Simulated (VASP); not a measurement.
# NbRh (Pmma) in VASP: a series of runs

NbRh is run at these levels: r2SCAN; tasks: single point.

Everything below comes from runs of VASP 6.6.1. Logs are shortened: lines on timing, memory, paths and dates and some standing lists are left out, and cuts for length are marked.

**1. The cell of the first run**

Symmetry: Pmma, No. 51, orthorhombic system. The conventional cell has a = 4.618 Å, b = 2.861 Å, c = 4.956 Å, α = 90.00°, β = 90.00°, γ = 90.00°. Within 3.7 Å of Nb (site symmetry mm2) lie 8 Rh at 2.77 to 2.92 Å and 4 Nb at 2.86 to 3.06 Å. Rh (site symmetry mm2) has 8 Nb at 2.77 to 2.92 Å and 4 Rh at 2.86 to 2.97 Å within 3.7 Å.

**2. Single point, r2SCAN**

Contents of POSCAR:

```
NbRh
1.0
    4.6182991800      0.0000000000      0.0000000000
    0.0000000000      2.8613021700      0.0000000000
    0.0000000000      0.0000000000      4.9556111700
Nb Rh
2 2
Direct
    0.2500000000      0.0000000000      0.2022216308
    0.7500000000      0.0000000000      0.7977783692
    0.2500000000      0.5000000000      0.6886722128
    0.7500000000      0.5000000000      0.3113277872
```

Contents of INCAR.step1:

```
PREC = Accurate
ENCUT = 520
ISMEAR = -1
SIGMA = 0.1
LREAL = False
LASPH = True
NELM = 60
NBANDS = 36
GGA = PE
ALGO = Normal
EDIFF = 1E-4
LWAVE = True
LCHARG = False
```

Contents of INCAR.step2:

```
PREC = Accurate
ENCUT = 520
EDIFF = 1E-6
ISMEAR = -1
SIGMA = 0.1
LREAL = False
LASPH = True
NELM = 60
ALGO = Normal
ISIF = 2
LWAVE = False
LCHARG = False
METAGGA = R2SCAN
LMIXTAU = True
NBANDS = 36
ISTART = 1
```

Contents of KPOINTS:

```
regular mesh
0
Gamma
  8 12 7
```

Potentials or basis: VASP PAW PBE potentials, release 64 (Nb_sv, Rh_pv).

The run is started by

```console
$ cat potpaw_PBE.64/Nb_sv/POTCAR potpaw_PBE.64/Rh_pv/POTCAR > POTCAR
$ cp INCAR.step1 INCAR
$ mpirun -np 1 vasp_std > vasp.out
$ cp INCAR.step2 INCAR
$ mpirun -np 1 vasp_std > vasp.out
```

OUTCAR:

```text
PREC = Accurate
   ENCUT = 520
   EDIFF = 1E-6
   ISMEAR = -1
   LREAL = False
   LASPH = True
   NELM = 60
   ISIF = 2
   METAGGA = R2SCAN
   ISTART = 1

 ion  position               nearest neighbor table
   1  0.250  0.000  0.202-   4 2.77   4 2.77   4 2.77   4 2.77   3 2.80   3 2.80   3 2.92   3 2.92

   2  0.750  0.000  0.798-   3 2.77   3 2.77   3 2.77   3 2.77   4 2.80   4 2.80   4 2.92   4 2.92

   3  0.250  0.500  0.689-   2 2.77   2 2.77   2 2.77   2 2.77   1 2.80   1 2.80   1 2.92   1 2.92
                             4 2.97   4 2.97
   4  0.750  0.500  0.311-   1 2.77   1 2.77   1 2.77   1 2.77   2 2.80   2 2.80   2 2.92   2 2.92
                             3 2.97   3 2.97

  LATTYP: Found a simple orthorhombic cell.
 ALAT       =     2.8613021700
 B/A-ratio  =     1.6140550370
 C/A-ratio  =     1.7319426176

  Lattice vectors:

 A1 = (   0.0000000000,  -2.8613021700,   0.0000000000)
 A2 = (   4.6182991800,   0.0000000000,   0.0000000000)
 A3 = (   0.0000000000,   0.0000000000,   4.9556111700)

Analysis of symmetry for initial positions (statically):
=====================================================================
 Subroutine PRICEL returns:
 Original cell was already a primitive cell.

 Routine SETGRP: Setting up the symmetry group for a
 simple orthorhombic supercell.

 Subroutine GETGRP returns: Found  8 space group operations
 (whereof  4 operations were pure point group operations)
 out of a pool of  8 trial point group operations.

The static configuration has the point symmetry C_2h.
 The point group associated with its full space group is D_2h.

Analysis of symmetry for dynamics (positions and initial velocities):
=====================================================================
 Subroutine PRICEL returns:
 Original cell was already a primitive cell.

 Routine SETGRP: Setting up the symmetry group for a
 simple orthorhombic supercell.

 Subroutine GETGRP returns: Found  8 space group operations
 (whereof  4 operations were pure point group operations)
 out of a pool of  8 trial point group operations.

The dynamic configuration has the point symmetry C_2h.
 The point group associated with its full space group is D_2h.

 Subroutine INISYM returns: Found  8 space group operations
 (whereof  4 operations are pure point group operations),
 and found     1 'primitive' translations

----------------------------------------------------------------------------------------

                                     Primitive cell

  volume of cell :      65.4852

  direct lattice vectors                    reciprocal lattice vectors
     4.618299180  0.000000000  0.000000000     0.216529930  0.000000000  0.000000000
     0.000000000  2.861302170  0.000000000     0.000000000  0.349491225  0.000000000
     0.000000000  0.000000000  4.955611170     0.000000000  0.000000000  0.201791457

  length of vectors
     4.618299180  2.861302170  4.955611170     0.216529930  0.349491225  0.201791457

  position of ions in fractional coordinates (direct lattice)
     0.250000000  0.000000000  0.202221631
     0.750000000  0.000000000  0.797778369
     0.250000000  0.500000000  0.688672213
     0.750000000  0.500000000  0.311327787

  ion indices of the primitive-cell ions
   primitive index   ion index
                 1           1
                 2           2
                 3           3
                 4           4

----------------------------------------------------------------------------------------

 KPOINTS: regular mesh

Automatic generation of k-mesh.
 Grid dimensions read from file:
 generate k-points for:    8   12    7

 Generating k-lattice:

  Cartesian coordinates                     Fractional coordinates (reciprocal lattice)
     0.027066241  0.000000000  0.000000000     0.125000000  0.000000000  0.000000000
     0.000000000  0.029124269  0.000000000     0.000000000  0.083333333  0.000000000
     0.000000000  0.000000000  0.028827351     0.000000000  0.000000000  0.142857143

  Length of vectors
     0.027066241  0.029124269  0.028827351

  Shift w.r.t. Gamma in fractional coordinates (k-lattice)
     0.000000000  0.000000000  0.000000000

 Subroutine IBZKPT returns following result:
 ===========================================

 Found    140 irreducible k-points:

 Following reciprocal coordinates:
            Coordinates               Weight
  0.000000  0.000000  0.000000      1.000000
  0.125000  0.000000  0.000000      2.000000
  0.250000  0.000000  0.000000      2.000000
  0.375000  0.000000  0.000000      2.000000
  0.500000  0.000000  0.000000      1.000000
  0.000000  0.083333  0.000000      2.000000
[... 16 lines left out ...]
  0.250000  0.333333  0.000000      4.000000
  0.375000  0.333333  0.000000      4.000000
 [... further k-points ...]
   k-points           NKPTS =    140   k-points in BZ     NKDIM =    140   number of bands    NBANDS=     36
   number of dos      NEDOS =    301   number of ions     NIONS =      4
   total plane-waves  NPLWV =  34560
   dimension x,y,z NGX =    36 NGY =   24 NGZ =   40
   dimension x,y,z NGXF=    72 NGYF=   48 NGZF=   80
   ions per type =               2   2
   NGX,Y,Z   is equivalent  to a cutoff of  12.96, 13.94, 13.42 a.u.
   NGXF,Y,Z  is equivalent  to a cutoff of  25.92, 27.89, 26.84 a.u.
 SYSTEM =  unknown system
   PREC   = accura    normal or accurate (medium, high low for compatibility)
   ISTART =      1    job   : 0-new  1-cont  2-samecut
   ICHARG =      0    charge: 1-file 2-atom 10-const
   ISPIN  =      1    spin polarized calculation?
   LNONCOLLINEAR =      F non collinear calculations
   LSORBIT =      F    spin-orbit coupling
   LASPH  =      T    aspherical Exc in radial PAW
   ENCUT  =  520.0 eV  38.22 Ry    6.18 a.u.   8.59  5.32  9.21*2*pi/ulx,y,z
   NELM   =     60;   NELMIN=  2; NELMDL=  0     # of ELM steps
   EDIFF  = 0.1E-05   stopping-criterion for ELM
   LREAL  =      F    real-space projection
   EDIFFG = 0.1E-04   stopping-criterion for IOM
   NSW    =      0    number of steps for IOM
   IBRION =     -1    ionic relax: 0-MD 1-quasi-New 2-CG
   NFREE  =      0    steps in history (QN), initial steepest desc. (CG)
   ISIF   =      2    stress and relaxation
   ISYM   =      2    0-nonsym 1-usesym 2-fastsym
   POTIM  = 0.5000    time-step for ionic-motion
   TEBEG  =    0.0;   TEEND  =   0.0 temperature during run
   PSTRESS=    0.0 pullay stress
   NELECT =      56.0000    total number of electrons
   NUPDOWN=      -1.0000    fix difference up-down
   EMIN   =  10.00;   EMAX   =-10.00  energy-range for DOS
   EFERMI =   0.00;   METHOD = LEGACY
   ISMEAR =    -1;   SIGMA  =   0.10  broadening in eV -4-tet -1-fermi 0-gaus
   EFERMI_NEDOS =   21; number of points for ismear=-14 and -15
   IALGO  =     38    algorithm
   IMIX   =      4    mixing-type and parameters
     AMIX     =   0.40;   BMIX     =  1.00
     AMIX_MAG =   1.60;   BMIX_MAG =  1.00
  volume/ion in A,a.u.               =      16.37       110.48
  Fermi-wavevector in a.u.,A,eV,Ry     =   1.553900  2.936446 32.852714  2.414606
  Thomas-Fermi vector in A             =   2.658064
   LORBIT       =      0    0 simple, 1 ext, 2 COOP (PROOUT), +10 PAW based schemes
   METAGGA = R2SCAN    functional components
   LHFCALC =     F    Hartree Fock is set to
   AEXX    =    0.0000 exact exchange contribution
   IVDW    =     0    specifies the selected vdW correction
   LEPSILON=     F    determine dielectric tensor
   LRPA    =     F    only Hartree local field effects (RPA)
 non-spin polarized calculation
  energy-cutoff  :      520.00
  volume of cell :       65.49
 maximum number of plane-waves:      1790
 NGX is ok and might be reduce to    36
   NGX = 17   NGY = 11   NGZ = 19

 number of electron      55.9999999 magnetization

 Free energy of the ion-electron system (eV)
  ---------------------------------------------------
  ext. energy  EPLUGINS =         0.00000000
  ---------------------------------------------------
  free energy    TOTEN  =       -99.68004294 eV

  energy without entropy =      -99.54846164  energy(sigma->0) =      -99.61425229

 E-fermi :  11.2346     XC(G=0): -14.1276

 val. band max:       11.2259189315   @ k =   0.0000   0.4167   0.1429
 cond. band min:      11.2355342105   @ k =   0.0000   0.3333   0.1429
 fundamental gap:      0.0096152790
 Fermi energy:        11.2345912244

 k-point     1 :       0.0000    0.0000    0.0000
  band No.  band energies     occupation
      1     -45.7537      2.00000
      2     -45.6986      2.00000
      3     -36.6911      2.00000
      4     -36.6337      2.00000
      5     -36.5992      2.00000
      6     -36.5748      2.00000
[... 28 lines left out ...]
     35      15.0184      0.00000
     36      15.2780      0.00000

 k-point     2 :       0.1250    0.0000    0.0000
  band No.  band energies     occupation
      1     -45.7520      2.00000
      2     -45.7011      2.00000
      3     -36.6881      2.00000
      4     -36.6386      2.00000
      5     -36.5943      2.00000
      6     -36.5753      2.00000
[... 28 lines left out ...]
     35      15.0435      0.00000
     36      15.0982      0.00000

 k-point     3 :       0.2500    0.0000    0.0000
  band No.  band energies     occupation
      1     -45.7468      2.00000
      2     -45.7079      2.00000
      3     -36.6805      2.00000
      4     -36.6475      2.00000
      5     -36.5859      2.00000
      6     -36.5762      2.00000
[... 28 lines left out ...]
     35      14.7316      0.00000
     36      14.8195      0.00000
[... 742 lines left out ...]
 k-point    23 :       0.2500    0.3333    0.0000
  band No.  band energies     occupation
      1     -45.6636      2.00000
      2     -45.6241      2.00000
      3     -36.6634      2.00000
      4     -36.6581      2.00000
      5     -36.6492      2.00000
      6     -36.6276      2.00000
[... 28 lines left out ...]
     35      14.2768      0.00000
     36      17.1829      0.00000

 k-point    24 :       0.3750    0.3333    0.0000
  band No.  band energies     occupation
      1     -45.6546      2.00000
      2     -45.6332      2.00000
      3     -36.6572      2.00000
      4     -36.6570      2.00000
      5     -36.6523      2.00000
      6     -36.6385      2.00000
[... 28 lines left out ...]
     35      14.3609      0.00000
     36      15.7756      0.00000

 [... further k-points ...]

------------------------ aborting loop because EDIFF is reached ----------------------------------------

  FORCE on cell =-STRESS in cart. coord.  units (eV):
  Direction    XX          YY          ZZ          XY          YZ          ZX
  --------------------------------------------------------------------------------------
  -------------------------------------------------------------------------------------
  Total       -3.2491999     -3.4369008     -3.2562698      0.0000000      0.0000000      0.0000000
  in kB      -79.4957662    -84.0881049    -79.6687410      0.0000000      0.0000000      0.0000000
  external PRESSURE =     -81.0842040 kB  Pullay stress =       0.0000000 kB

 VOLUME and BASIS-vectors are now :
 -----------------------------------------------------------------------------
  energy-cutoff  :      520.00
  volume of cell :       65.49
      direct lattice vectors                 reciprocal lattice vectors
     4.618299180  0.000000000  0.000000000     0.216529930  0.000000000  0.000000000
     0.000000000  2.861302170  0.000000000     0.000000000  0.349491225  0.000000000
     0.000000000  0.000000000  4.955611170     0.000000000  0.000000000  0.201791457

 POSITION                                       TOTAL-FORCE (eV/Angst)
 -----------------------------------------------------------------------------------
      1.15457      0.00000      1.00213        -0.000000     -0.000000     -0.011787
      3.46372      0.00000      3.95348         0.000000     -0.000000      0.011787
      1.15457      1.43065      3.41279         0.000000      0.000000      0.010563
      3.46372      1.43065      1.54282         0.000000     -0.000000     -0.010563
 -----------------------------------------------------------------------------------
    total drift:                                0.000000      0.000000     -0.000000

  FREE ENERGIE OF THE ION-ELECTRON SYSTEM (eV)
  ---------------------------------------------------
  free  energy   TOTEN  =       -99.6800429377 eV

  energy  without entropy=      -99.5484616382  energy(sigma->0) =      -99.61425229
```

Run time: 13 min. Hardware: 1 thread of Intel Xeon 6975P-C (Granite Rapids), shared host; peak memory 0.39 GiB.

Results:

```yaml
Free_energy: -99.6800 eV
Pressure: -8.1 GPa
Largest_force: 0.012 eV/Å
Band_gap_on_the_k_mesh: zero (band 28 reaches 12.34 eV, above the bottom of band 29 at 10.05 eV)
```

Forces in eV/Å, atoms in the order of the input:
```
Nb   0.000  0.000 -0.012
Nb   0.000  0.000  0.012
Rh   0.000  0.000  0.011
Rh   0.000  0.000 -0.011
```

Levels at points of the mesh, in eV from the Fermi level:
| k point | band 25 | band 26 | band 27 | band 28 | band 29 | band 30 | band 31 | band 32 |
| --- | --- | --- | --- | --- | --- | --- | --- | --- |
| (0.00, 0.00, 0.00) | -1.53 | -1.33 | -0.58 | -0.25 | -0.24 | 0.72 | 1.14 | 2.68 |
| (0.50, 0.00, 0.00) | -1.32 | -1.32 | -1.28 | -1.28 | 0.54 | 0.54 | 1.44 | 1.44 |
| (0.00, 0.50, 0.00) | -2.07 | -1.11 | -1.06 | -0.46 | -0.44 | 0.40 | 1.22 | 2.53 |
| (0.50, 0.50, 0.00) | -0.94 | -0.94 | -0.58 | -0.58 | 0.81 | 0.81 | 1.22 | 1.22 |

Caveat: the PAW data sets were made with another functional, which shifts forces and pressure a little.

**3. Single point, r2SCAN**

This run uses another cell than the first one, of 15.74 Å³/atom, 0.962 times its volume.

Contents of POSCAR:

```
NbRh
1.0
    4.5583144822      0.0000000000      0.0000000000
    0.0000000000      2.8241381935      0.0000000000
    0.0000000000      0.0000000000      4.8912452986
Nb Rh
2 2
Direct
    0.2500000000      0.0000000000      0.1997571415
    0.7500000000      0.0000000000      0.8002428585
    0.2500000000      0.5000000000      0.6881703009
    0.7500000000      0.5000000000      0.3118296991
```

Contents of INCAR.step1:

```
PREC     = Accurate       # precision mode
ENCUT    = 520            # plane-wave cutoff, eV
ISMEAR   = -1             # smearing method
SIGMA    = 0.1            # smearing width, eV
LREAL    = False          # projectors in reciprocal space
LASPH    = True           # aspherical terms in the spheres
NELM     = 100            # most SCF steps
NBANDS   = 36             # bands
GGA      = PE             # functional
ALGO     = Normal         # electronic algorithm
EDIFF    = 1E-4           # SCF threshold, eV
LWAVE    = True           # write WAVECAR
LCHARG   = False          # write CHGCAR
```

Contents of INCAR.step2:

```
PREC     = Accurate       # precision mode
ENCUT    = 520            # plane-wave cutoff, eV
EDIFF    = 1E-6           # SCF threshold, eV
ISMEAR   = -1             # smearing method
SIGMA    = 0.1            # smearing width, eV
LREAL    = False          # projectors in reciprocal space
LASPH    = True           # aspherical terms in the spheres
NELM     = 100            # most SCF steps
ALGO     = Normal         # electronic algorithm
ISIF     = 2              # what is computed and relaxed
LWAVE    = False          # write WAVECAR
LCHARG   = True           # write CHGCAR
METAGGA  = R2SCAN         # meta-GGA
LMIXTAU  = True         
LELF     = True           # ELF
LVHAR    = True         
NBANDS   = 36             # bands
ISTART   = 1
```

Contents of KPOINTS:

```
Automatic mesh
0
Gamma
  7 10 6
```

Potentials or basis: VASP PAW PBE potentials, release 64 (Nb_sv, Rh_pv).

The run is started by

```console
$ cat potpaw_PBE.64/Nb_sv/POTCAR potpaw_PBE.64/Rh_pv/POTCAR > POTCAR
$ cp INCAR.step1 INCAR
$ mpirun -np 1 vasp_std > vasp.out
$ cp INCAR.step2 INCAR
$ mpirun -np 1 vasp_std > vasp.out
```

It took 8.1 min on 1 thread of Intel Xeon 6975P-C, shared host; peak memory 0.31 GiB.

The run converged. Its results:

| Item | Value |
| --- | --- |
| Free energy | -99.7459 eV |
| Pressure | 0.2 GPa |
| Largest force | 0.014 eV/Å |
| Band gap on the k mesh | zero (band 28 reaches 13.08 eV, above the bottom of band 29 at 10.61 eV) |

Forces on the atoms (eV/Å):
```
Nb   0.000  0.000 -0.014
Nb   0.000  0.000  0.014
Rh   0.000  0.000  0.011
Rh   0.000  0.000 -0.011
```

Stress tensor (GPa, compression positive):
```
0.29 0.00 0.00
0.00 0.25 0.00
0.00 0.00 0.17
```

Levels at points of the mesh, in eV from the Fermi level:
| k point | band 25 | band 26 | band 27 | band 28 | band 29 | band 30 | band 31 | band 32 |
| --- | --- | --- | --- | --- | --- | --- | --- | --- |
| (0.00, 0.00, 0.00) | -1.59 | -1.39 | -0.63 | -0.24 | -0.22 | 0.72 | 1.26 | 2.81 |
| (0.00, 0.50, 0.00) | -2.15 | -1.11 | -1.06 | -0.51 | -0.46 | 0.46 | 1.32 | 2.69 |
| (0.00, 0.00, 0.50) | -1.63 | -1.62 | -1.28 | -0.94 | -0.65 | 0.22 | 0.48 | 1.17 |
| (0.00, 0.50, 0.50) | -1.13 | -1.03 | -0.29 | -0.05 | 1.27 | 1.39 | 1.43 | 3.55 |

Caveat: the PAW data sets were made with another functional, which shifts forces and pressure a little.
